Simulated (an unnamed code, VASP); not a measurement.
# Cross-check of MnAs between VASP and the unnamed code, part 2 of 2

Wanted: the spread between two codes on one cell, functional and k mesh.  The cell comes out of the VASP series on this material, whose earlier steps may have relaxed, scaled or displaced it; both programs get it as it stands.

VASP 6.6.1 and the unnamed code.

So far: The starting structure; VASP: relaxation of cell and atoms, PBE.

### Step 3. The unnamed code: relaxation of cell and atoms, PBE

Level of this step: the unnamed code beside VASP: Kohn-Sham DFT, plane waves, PBE (unnamed code).

The unnamed code runs on its default PAW (the set named soft_2) files.

The same cell, functional, mesh and smearing now go to the unnamed code, which takes its cutoff from its data sets.

input.yaml

```yaml
crystal:
  lattice:
    - [3.6474033398, 0.0, 0.0]
    - [-1.8237016699, 3.1587439501, 0.0]
    - [0.0, 0.0, 5.5023339341]
  atoms:
    - { symbol: As, position: [0.3333333333, 0.6666666667, 0.25] }
    - { symbol: As, position: [0.6666666667, 0.3333333333, 0.75] }
    - { symbol: Mn, position: [0.0, 0.0, 0.5], spin: 4.0 }
    - { symbol: Mn, position: [0.0, 0.0, 0.0], spin: 4.0 }
hamiltonian:
  xc: pbe
  pseudopotentials: { kind: paw }
magnetization:
  spin_polarized: true
kpoints:
  mp_grid: { grid: [12, 12, 6] }
scf:
  occupations: { method: methfessel_paxton, width: 0.15 }
relax:
  f_tol: 0.01
  max_steps: 60
  cell: { stress_tol: 0.05 }
output:
  forces: true
  stress: true
```

Launch:

```console
$ dft run input.yaml --threads 4 --pin off --max-ram 9216MiB --backend cpu --events-out ev --progress --plain --runs-dir out
```

Numbers of over 12 decimals in the logs are rounded to 6 here.

What it wrote:

```text
Engine: dft, aarch64-unknown-linux-gnu
Pseudopotentials: kind: paw
Pseudopotential: As, paw, valence charge 15, recommended cutoff 420 eV (normal), As.paw
Pseudopotential: Mn, paw, valence charge 15, recommended cutoff 420 eV (normal), Mn.paw
Functional definition: PBE
  parameter kappa = 0.804
  parameter beta = 0.066725
  exchange = pbe_x(kappa = kappa, mu = beta*pi^2/3)
  correlation = pbe_c(beta = beta)
Crystal: 4 atoms, lattice volume = 63.394 Å³
Basis set: ecut = 420 eV, 1195 PW (Γ), exchange–correlation on 50×50×80 points (8 copies of the dense FFT grid, shifted against one another)
Bands: 41, of which v1, the nominal top of the filled ones, is band 30 counted from 1 (29 counted from 0)
Symmetry: 24 space group operations
Space group: P63/mmc (ITA 194), of the structure as read, at distance tolerance 4.0e-5 Å
Magnetic group: BNS 194.263 (UNI 1493), of the structure as read, at distance tolerance 4.0e-5 Å
k-points: 76 of 864
Non-local potential: As, projectors of the file, l = 0: 2, l = 1: 2, l = 2: 3, l = 3: 1
Non-local potential: Mn, projectors of the file, l = 0: 3, l = 1: 2, l = 2: 3, l = 3: 1
PAW form: soft (Blöchl's): semilocal exchange-correlation on the pseudo side does not see the compensation charge
PAW one-centre angular grid: As, 590 points (default); XC on 64 Gauss nodes
PAW one-centre angular grid: Mn, 590 points (default); XC on 64 Gauss nodes
Initial density: superposition of atomic densities (chi_scale 0.1, normalization cell)
Starting moments: Σ|m| = 8 μB on 2 of 4 sites
Initial wavefunctions: pseudopotential atomic-orbital guess
Functional: x = pbe(κ = 0.804, μ = 0.219515), c = pbe(β = 0.066725)
iter 1 solved again at ethr=1.00e-3 eV; its pass at ethr=3.10e-3 eV (dr2=6.02e-1 eV) is discarded
SCF iter   1: F=—  HF=-17509.413794 eV  |F-HF|=—  |Δ(HF+E_count)|=         —  Δρ=2.85e-2 (↑2.85e-2 ↓2.06e-2)  dr2=6.07e-1  dr2_m=1.99e-1  M=6.861 μB ∫|m|=7.454 μB  β_m=0.30  ethr=1.00e-3  ⟨swp⟩=1.0  Hψ=28053  notcnv=0
Mixer restart at iter 1: flushing history
preconditioner: auto → Kerker (q_TF=auto, 2.703 Å⁻¹)  [metal: Δε(μ)=0.031 eV  Ē_g=8.970 eV  σ=0.150 eV  W_gap=0.12  n_scr=22 (ndim 8)  ℏωp=22.8 eV  f_vac=0.000  D(μ)=1.88/eV (n_scr^D=22)]
spin=Collinear: Kerker preconditioning applied to the charge; magnetization (m = ρ↑ − ρ↓) channel mixes plain (no charge-response kernel on spin).
SCF iter   2: F=—  HF=-17509.531303 eV  |F-HF|=—  |Δ(HF+E_count)|=   1.18e-1  Δρ=1.93e-2 (↑1.54e-2 ↓1.93e-2)  dr2=2.53e-1  dr2_m=1.11e-1  M=6.741 μB ∫|m|=7.396 μB  β_m=0.49  ethr=1.00e-3  ⟨swp⟩=2.0  Hψ=7878  notcnv=0
SCF iter   3: F=—  HF=-17509.903631 eV  |F-HF|=—  |Δ(HF+E_count)|=         —  Δρ=3.54e-2 (↑3.54e-2 ↓2.56e-2)  dr2=1.80e-1  dr2_m=5.01e-1  M=6.035 μB ∫|m|=6.709 μB  β_m=1.00  ethr=4.21e-4  ⟨swp⟩=2.0  Hψ=8080  notcnv=0  defer=67
Mixer restart at iter 3: flushing history
SCF iter   4: F=—  HF=-17510.819128 eV  |F-HF|=—  |Δ(HF+E_count)|=   9.15e-1  Δρ=2.41e-2 (↑2.41e-2 ↓2.31e-2)  dr2=1.40e0  dr2_m=2.56e-3  M=5.848 μB ∫|m|=6.632 μB  β_m=0.49  ethr=8.33e-5  ⟨swp⟩=2.2  Hψ=12665  notcnv=1  defer=204
SCF iter   5: F=—  HF=-17510.898383 eV  |F-HF|=—  |Δ(HF+E_count)|=   7.93e-2  Δρ=1.32e-2 (↑1.12e-2 ↓1.32e-2)  dr2=1.26e-1  dr2_m=7.17e-2  M=5.653 μB ∫|m|=6.377 μB  β_m=0.51  ethr=8.33e-5  ⟨swp⟩=3.0  Hψ=13835  notcnv=0  defer=513
SCF iter   6: F=—  HF=-17510.881486 eV  |F-HF|=—  |Δ(HF+E_count)|=   1.69e-2  Δρ=9.49e-3 (↑5.06e-3 ↓9.49e-3)  dr2=1.02e-1  dr2_m=2.25e-2  M=5.630 μB ∫|m|=6.349 μB  β_m=0.75  ethr=8.33e-5  ⟨swp⟩=2.3  Hψ=9118  notcnv=0  defer=508
SCF iter   7: F=—  HF=-17510.843276 eV  |F-HF|=—  |Δ(HF+E_count)|=   3.82e-2  Δρ=3.73e-3 (↑3.73e-3 ↓3.45e-3)  dr2=2.27e-2  dr2_m=6.89e-5  M=5.554 μB ∫|m|=6.233 μB  β_m=0.88  ethr=8.33e-5  ⟨swp⟩=2.0  Hψ=9191  notcnv=0  defer=537
SCF iter   8: F=—  HF=-17510.859576 eV  |F-HF|=—  |Δ(HF+E_count)|=   1.63e-2  Δρ=5.02e-4 (↑5.02e-4 ↓4.40e-4)  dr2=7.50e-4  dr2_m=1.36e-5  M=5.603 μB ∫|m|=6.295 μB  β_m=0.83  ethr=3.78e-5  ⟨swp⟩=2.7  Hψ=12459  notcnv=0  defer=530
SCF iter   9: F=—  HF=-17510.859559 eV  |F-HF|=—  |Δ(HF+E_count)|=   1.70e-5  Δρ=6.46e-4 (↑6.46e-4 ↓3.02e-4)  dr2=6.18e-4  dr2_m=2.69e-5  M=5.612 μB ∫|m|=6.306 μB  β_m=0.90  ethr=1.25e-6  ⟨swp⟩=2.0  Hψ=9945  notcnv=0  defer=530
SCF iter  10: F=—  HF=-17510.845870 eV  |F-HF|=—  |Δ(HF+E_count)|=         —  Δρ=3.74e-4 (↑3.74e-4 ↓2.34e-4)  dr2=1.10e-4  dr2_m=1.41e-5  M=5.595 μB ∫|m|=6.297 μB  β_m=0.90  ethr=1.03e-6  ⟨swp⟩=2.5  Hψ=9306  notcnv=0  defer=530
Mixer restart at iter 10: flushing history
iteration 10: the input's own smearing fills from here on; a Gaussian of 0.15 eV has filled iterations ahead of it
SCF iter  11: F=—  HF=-17510.845893 eV  |F-HF|=—  |Δ(HF+E_count)|=   2.35e-5  S|Δr|=    0.00e0  Δρ=2.58e-4 (↑2.29e-4 ↓2.58e-4)  dr2=1.24e-4  dr2_m=1.47e-6  M=5.592 μB ∫|m|=6.296 μB  β_m=0.75  ethr=1.84e-7  ⟨swp⟩=2.0  Hψ=9954  notcnv=0  defer=530
SCF iter  12: F=—  HF=-17510.845882 eV  |F-HF|=—  |Δ(HF+E_count)|=   1.17e-5  S|Δr|=    0.00e0  Δρ=1.97e-4 (↑1.97e-4 ↓9.44e-5)  dr2=4.16e-5  dr2_m=2.29e-6  M=5.592 μB ∫|m|=6.296 μB  β_m=0.67  ethr=1.84e-7  ⟨swp⟩=2.0  Hψ=10006  notcnv=0  defer=530
SCF iter  13: F=—  HF=-17510.845878 eV  |F-HF|=—  |Δ(HF+E_count)|=   3.05e-6  S|Δr|=    0.00e0  Δρ=6.74e-5 (↑6.74e-5 ↓2.90e-5)  dr2=3.32e-6  dr2_m=5.73e-7  M=5.592 μB ∫|m|=6.296 μB  β_m=0.79  ethr=6.94e-8  ⟨swp⟩=1.9  Hψ=6253  notcnv=0  defer=530
SCF iter  14: F=—  HF=-17510.845879 eV  |F-HF|=—  |Δ(HF+E_count)|=   5.98e-7  S|Δr|=    0.00e0  Δρ=1.44e-5 (↑1.44e-5 ↓1.26e-5)  dr2=3.66e-7  dr2_m=3.76e-8  M=5.591 μB ∫|m|=6.295 μB  β_m=0.73  ethr=5.53e-9  ⟨swp⟩=2.0  Hψ=9023  notcnv=0  defer=530
SCF iter  15: F=-17510.845879 eV  HF=-17510.845879 eV  |F-HF|=2.75e-8  |Δ(HF+E_count)|=   8.68e-8  S|Δr|=    0.00e0  Δρ=5.33e-6 (↑5.33e-6 ↓4.08e-6)  dr2=6.18e-8  dr2_m=1.78e-9  M=5.591 μB ∫|m|=6.295 μB  ethr=1.67e-10  ⟨swp⟩=2.7  Hψ=20975  notcnv=0
SCF 1 converged in 15 iterations: F = -17510.845879 eV  dr2 = 6.18e-8
  greatest PAW one-centre occupation: 1.001 electrons in one spin orbital (limit 2), on the Mn atom at site 2 (counted from 0), in its partial waves of l = 1
relax step   1: F+E_penalty+E_count = -17510.84587921 eV  Δ(F+E_penalty+E_count) = +0.000e0 eV  max|allowed force component| = 2.747e-17 eV/Å  Δτ_max = 0.0000 Å  P = -0.084 GPa  Ω = 63.394 Å³  (15 SCF iters, dr2 threshold 1.00e-7 eV, accepted)
[...]
relax step   2: F+E_penalty+E_count = -17510.84590323 eV  Δ(F+E_penalty+E_count) = -2.403e-5 eV  max|allowed force component| = 4.626e-18 eV/Å  Δτ_max = 0.0000 Å  P = -0.028 GPa  Ω = 63.355 Å³  energy of the carried Pulay correction = +1.024e-5 eV  (5 SCF iters, dr2 threshold 2.14e-8 eV, accepted)
[...]
relax step   3: F+E_penalty+E_count = -17510.84589314 eV  Δ(F+E_penalty+E_count) = +1.009e-5 eV  max|allowed force component| = 1.359e-17 eV/Å  Δτ_max = 0.0000 Å  P = -0.028 GPa  Ω = 63.355 Å³  stress off target by 2.94e-2 GPa  SCF on the basis re-selected at this cell (its energy is not comparable with the rows above)  (5 SCF iters)
basis re-selected at this cell: Δ(F+E_penalty+E_count) = +1.009e-5 eV, ΔP = -0.000 GPa vs the last step (what re-selecting the basis moved, of the pressure what is left beyond the Pulay correction that the steps carried, after the strain that the cell walked since its last selection, with what the two solves' SCF thresholds leave and, on support functions, any second-order correction that the steps lacked; it is no m [...]
SCF converged after 5 iterations
Stability not checked: this state was not tested for a lower state beside it, because cold or Methfessel-Paxton smearing, or corrected tetrahedra, fill the levels in a way that the test cannot read (fill_not_monotonic; see scf.lower_state_search)
Magnetization: 5.5877 μB (32.7938 up, 27.2062 down)
Absolute magnetization: 6.2854 μB (∫|ρ↑−ρ↓|, with the PAW one-centre terms)
Spin contamination: 0.1960 ħ² per cell (⟨S²⟩ above its minimum at these occupations)
Per-site moments (μB) at R_I (Å): [(-0.109733, 1.037354), (-0.109733, 1.037354), (2.805301, 1.037354), (2.805301, 1.037354)]
Free energy (F): -17510.845893 eV
Harris-Foulkes:  -17510.845893 eV  (|F-HF|=3.64e-12)
Internal energy: -17510.847977 eV  (E = F + TS)
E sigma→0 (E₀):  -17510.846414 eV
Entropy (-TS):   0.002083 eV (0.521 meV/atom)
Fermi energy:    14.449968 eV
--- Per-component energies (eV) ---
  E_band       = -849.350119
  E_kinetic    = 818.531335
  E_local      = -6878.095985  (includes V_loc(G=0)·N_el)
  E_nonlocal   = -849.862173
  E_hartree    = 3327.218944
  E_xc         = -386.261534
  E_vxc        = -450.379981  (∫ρ·V_xc dr)
  E_paw        = -6277.170753  (= ΣΔE_a)
  E_vpaw       = -143.980993  (= ΣTr[D̂ρ^β])
  E_aug_tail   = -0.000004  (compensation charges beyond the density's cutoff)
  E_ewald      = -7265.207807
  E_smearing   = 0.002083  (= −TS)
  E_closure    = -0.000000  (closes the sum)
  Σ components = -17510.845893   (vs F -17510.845893, Δ=0.00e0)
--- Forces (eV/Å), atoms counted from 1 ---
  atom   1  As     0.00000000    -0.00000000     0.00000000
  atom   2  As     0.00000000     0.00000000     0.00000000
  atom   3  Mn    -0.00000000    -0.00000000     0.00000000
  atom   4  Mn     0.00000000     0.00000000     0.00000000
  max |Σ_I F_I| component: 6.94e-18 eV/Å
--- Stress (GPa, compression-positive) ---
       -0.029436      -0.000000       0.000000
       -0.000000      -0.029436       0.000000
        0.000000       0.000000      -0.026507
  P = ⅓ Tr σ = -0.0285 GPa (-0.285 kbar)
--- Relaxed structure (2 steps of the walk, 2 accepted, 1 SCFs on fresh bases) ---
  F+E_penalty+E_count = -17510.84589314 eV   max|allowed force component| = 1.359e-17 eV/Å   (the final SCF, on the basis selected at the relaxed cell)
  cell:  # Å, volume = 63.3548 Å³
    - [3.646771, 0.0, 0.0]
    - [-1.823386, 3.158196, 0.0]
    - [0.0, 0.0, 5.500881]
  atoms:
    - { symbol: As, position: [0.333333, 0.666667, 0.25] }
    - { symbol: As, position: [0.666667, 0.333333, 0.75] }
    - { symbol: Mn, position: [0, 0, 0.5] }
    - { symbol: Mn, position: [0, 0, 0] }
```

The job ended after 28 s (4 threads of Arm Neoverse N1, shared host; peak memory 0.6 GiB).

### Step 4. Differences

Known differences besides the PAW data sets themselves: both relaxations stop at a tolerance, which leaves soft axes loose, and VASP keeps its plane-wave basis; the data sets hold 60 valence electrons in the unnamed code (default PAW (the set named soft_2) files) and 36 in VASP; the cutoff is 420 eV in the unnamed code and 450 eV in VASP; the unnamed code adds a Pulay correction to the stress that steers its cell, VASP none; site moments are counted in spheres of each program's own size. Total energies have different zeros and are not compared.

Compared:

```tsv
quantity	unnamed code	VASP	difference
volume (Å³)	63.35	63.25	+0.17 %
edge a after relaxation, in the typed setting (Å)	3.647	3.645	+0.06 %
edge c after relaxation, in the typed setting (Å)	5.501	5.498	+0.05 %
total moment (μB)	5.59	5.57	+0.01
moment on Mn4 (μB)	2.81	2.86	-0.06
moment on Mn3 (μB)	2.81	2.86	-0.06
moment on As2 (μB)	-0.11	-0.12	+0.01
moment on As1 (μB)	-0.11	-0.12	+0.01
```

The walks stopped with -0.03 GPa left in the unnamed code and 0.00 GPa in VASP; each walk ends within a tolerance, so the volume difference is uncertain by about these residues over the bulk modulus, most in soft cells.

### Step 5. VASP: relaxation of cell and atoms, PBE with D3(BJ)

The relaxed volume is the usual yardstick between codes: its relative difference is about their pressure difference at one cell divided by the bulk modulus. The cell compared in this pair holds 60.76 Å³, against 63.39 Å³ for the pair before.

INCAR

```
SYSTEM = MnAs
PREC = Accurate
ENCUT = 450
EDIFF = 1E-06
NELM = 100
ISMEAR = 1
SIGMA = 0.15
LREAL = .FALSE.
ALGO = Normal
GGA = PE
IVDW = 12
NBANDS = 31
ISPIN = 2
MAGMOM = 0 0 4 4
LASPH = .TRUE.
LMAXMIX = 4
LORBIT = 11
LWAVE = .FALSE.
LCHARG = .FALSE.
KPAR = 8
IBRION = 2
NSW = 50
ISIF = 3
EDIFFG = -0.006
```

POSCAR

```
MnAs
1.0
    3.5951568611      0.0000000000      0.0000000000
   -1.7975784306      3.1134971723      0.0000000000
    0.0000000000      0.0000000000      5.4279533670
As Mn
2 2
Direct
    0.3333333333      0.6666666667      0.2500000000
    0.6666666667      0.3333333333      0.7500000000
    0.0000000000      0.0000000000      0.5000000000
    0.0000000000      0.0000000000      0.0000000000
```

KPOINTS

```
Automatic mesh
0
Gamma
12 12 6
0 0 0
```

The projector-augmented-wave data sets are As and Mn_pv (PBE family, release 64).

Launch:

```console
$ mpirun -np 8 vasp_std
```

What it wrote:

```text
[banner, memory and clock lines left out]
running    8 mpi-ranks, on    1 nodes
[...]
[... a notice as in an earlier step ...]

 LDA part: xc-table for (Slater+PW92), standard interpolation
 POSCAR, INCAR and KPOINTS ok, starting setup
[...]
entering main loop
       N       E                     dE             d eps       ncg     rms          rms(c)
DAV:   1     0.338026162302E+03    0.33803E+03   -0.17886E+04  9856   0.117E+03
DAV:   2    -0.111395755745E+02   -0.34917E+03   -0.33145E+03  9697   0.358E+02
DAV:   3    -0.301134482660E+02   -0.18974E+02   -0.18608E+02 11071   0.918E+01
DAV:   4    -0.303914093848E+02   -0.27796E+00   -0.27766E+00 10229   0.112E+01
[...]
DAV:  13    -0.282374581820E+02   -0.28075E-05   -0.29852E-05 10313   0.364E-02    0.182E-02
DAV:  14    -0.282374595872E+02   -0.14053E-05   -0.36365E-06 10421   0.139E-02    0.493E-03
DAV:  15    -0.282374593301E+02    0.25714E-06   -0.76137E-07  6178   0.540E-03
   1 F= -.29898341E+02 E0= -.29898924E+02  d E =-.298983E+02  mag=     5.3449
[... from here on, the cycles between the ionic steps are left out ...]
   2 F= -.29898500E+02 E0= -.29898911E+02  d E =-.158843E-03  mag=     5.3099
   3 F= -.29898513E+02 E0= -.29898966E+02  d E =-.171756E-03  mag=     5.3183
   4 F= -.29898514E+02 E0= -.29898964E+02  d E =-.172745E-03  mag=     5.3179
   5 F= -.29898510E+02 E0= -.29898941E+02  d E =-.169603E-03  mag=     5.3140
   6 F= -.29898513E+02 E0= -.29898957E+02  d E =-.172337E-03  mag=     5.3171
   7 F= -.29898513E+02 E0= -.29898961E+02  d E =-.172295E-03  mag=     5.3175
   8 F= -.29898520E+02 E0= -.29898995E+02  d E =-.655536E-05  mag=     5.3219
   9 F= -.29898522E+02 E0= -.29898986E+02  d E =-.846492E-05  mag=     5.3204
  10 F= -.29898521E+02 E0= -.29898993E+02  d E =-.778603E-05  mag=     5.3218
  11 F= -.29898521E+02 E0= -.29898996E+02  d E =-.751035E-05  mag=     5.3223
  12 F= -.29898529E+02 E0= -.29898999E+02  d E =-.841956E-05  mag=     5.3203
  13 F= -.29898538E+02 E0= -.29898995E+02  d E =-.173007E-04  mag=     5.3150
[...]
reached required accuracy - stopping structural energy minimisation
```

OUTCAR, selected parts (step 5):

```text
 Edisp (eV)   -1.66519

 Edisp (eV)   -1.66555

  Total      -0.01522    -0.01522    -0.02062     0.00000     0.00000    -0.00000
  in kB      -0.40237    -0.40237    -0.54518     0.00000     0.00000    -0.00000
  external pressure =       -0.45 kB  Pullay stress =        0.00 kB

 POSITION                                       TOTAL-FORCE (eV/Angst)
 -----------------------------------------------------------------------------------
     -0.00000      2.07555      1.35344        -0.000000      0.000000      0.000000
      1.79748      1.03777      4.06031         0.000000     -0.000000      0.000000
      0.00000     -0.00000      2.70687         0.000000      0.000000      0.000000
      3.59495      0.00000     -0.00000         0.000000     -0.000000      0.000000
 -----------------------------------------------------------------------------------
    total drift:                               -0.000000      0.000000     -0.000000

  FREE ENERGIE OF THE ION-ELECTRON SYSTEM (eV)
  ---------------------------------------------------
  free  energy   TOTEN  =       -29.8985379796 eV

  energy  without entropy=      -29.8999089171  energy(sigma->0) =      -29.89899496

 magnetization (x)
# of ion       s       p       d       tot
------------------------------------------
    1       -0.002  -0.109   0.007  -0.103
    2       -0.002  -0.109   0.007  -0.103
    3        0.030   0.025   2.660   2.715
    4        0.030   0.025   2.660   2.715
--------------------------------------------------
tot          0.056  -0.167   5.334   5.223

[... 2 parts as in an earlier step ...]

[... 2 further parts left out ...]
[key lines of the parts left out:]
E-fermi :   8.0015
```

### Step 6. The unnamed code: relaxation of cell and atoms, PBE with D3(BJ)

The same cell, functional, mesh and smearing now go to the unnamed code, which takes its cutoff from its data sets.

The cell comes out of the VASP series on this material, whose earlier steps may have relaxed, scaled or displaced it; both programs get it as it stands.

input.yaml, as its differences from that of step 3:

```diff
@@ -2,5 +2,5 @@
   lattice:
-    - [3.6474033398, 0.0, 0.0]
-    - [-1.8237016699, 3.1587439501, 0.0]
-    - [0.0, 0.0, 5.5023339341]
+    - [3.5951568611, 0.0, 0.0]
+    - [-1.7975784306, 3.1134971723, 0.0]
+    - [0.0, 0.0, 5.427953367]
   atoms:
@@ -13,2 +13,3 @@
   pseudopotentials: { kind: paw }
+  dispersion: d3bj
 magnetization:
```

Launch:

```console
$ dft run input.yaml --threads 4 --pin off --max-ram 9216MiB --backend cpu --events-out ev --progress --plain --runs-dir out
```

What it wrote:

```text
[...]
Crystal: 4 atoms, lattice volume = 60.758 Å³
Basis set: ecut = 420 eV, 1147 PW (Γ), exchange–correlation on 50×50×80 points (8 copies of the dense FFT grid, shifted against one another)
Bands: 41, of which v1, the nominal top of the filled ones, is band 30 counted from 1 (29 counted from 0)
Symmetry: 24 space group operations
[...]
--- Relaxed structure (3 steps of the walk, 3 accepted, 1 SCFs on fresh bases) ---
[...]
cell:  # Å, volume = 60.6386 Å³
    - [3.596653, 2.887947528611735e-11, 0.0]
    - [-1.798326, 3.114793, 0.0]
    - [0.0, 0.0, 5.412799]
  atoms:
    - { symbol: As, position: [0.333333, 0.666667, 0.25] }
    - { symbol: As, position: [0.666667, 0.333333, 0.75] }
    - { symbol: Mn, position: [0, 0, 0.5] }
    - { symbol: Mn, position: [0, 0, 0] }
[key lines of the parts left out:]
SCF converged after 6 iterations
Magnetization: 5.3261 μB (32.6631 up, 27.3369 down)
Free energy (F): -17512.473565 eV
Fermi energy:    15.225172 eV
P = ⅓ Tr σ = -0.0052 GPa (-0.052 kbar)
```

Wall time 35 s (4 threads); peak memory 0.6 GiB.

### Step 7. Side by side

The two programs side by side:

```tsv
quantity	unnamed code	VASP	difference
volume (Å³)	60.64	60.59	+0.08 %
edge a after relaxation, in the typed setting (Å)	3.597	3.595	+0.05 %
edge c after relaxation, in the typed setting (Å)	5.413	5.414	-0.02 %
total moment (μB)	5.33	5.32	+0.01
moment on Mn4 (μB)	2.65	2.71	-0.07
moment on Mn3 (μB)	2.65	2.71	-0.07
moment on As2 (μB)	-0.09	-0.10	+0.01
moment on As1 (μB)	-0.09	-0.10	+0.01
```

The walks stopped with -0.01 GPa left in the unnamed code and -0.04 GPa in VASP; each walk ends within a tolerance, so the volume difference is uncertain by about these residues over the bulk modulus, most in soft cells.

### Step 8. Outcome

```
difference in volume (relaxation of cell and atoms, PBE)             : 0.17 %
difference in volume (relaxation of cell and atoms, PBE with D3(BJ)) : 0.077 %
```

What this shows: The difference in volume is 0.17 % (relaxation of cell and atoms, PBE), within the 1.2 % picked in this series as the mark of a large difference, as far as the stopping tolerances let one tell. How closely two codes agree says nothing of how well the functional describes the real material.

[Lines on the potential files, build, host, timing and source positions are cut from VASP's logs without a mark.]

[Logs are printed without paths, hosts, clocks, repeated set-up lines and the standing remarks that a program may print on its own settings, such as how far it seeks lower states.]

[Hosts, paths, dates, database ids (printed as entryN), source tags and the programs' standing remarks are cut or masked in the printed files.]
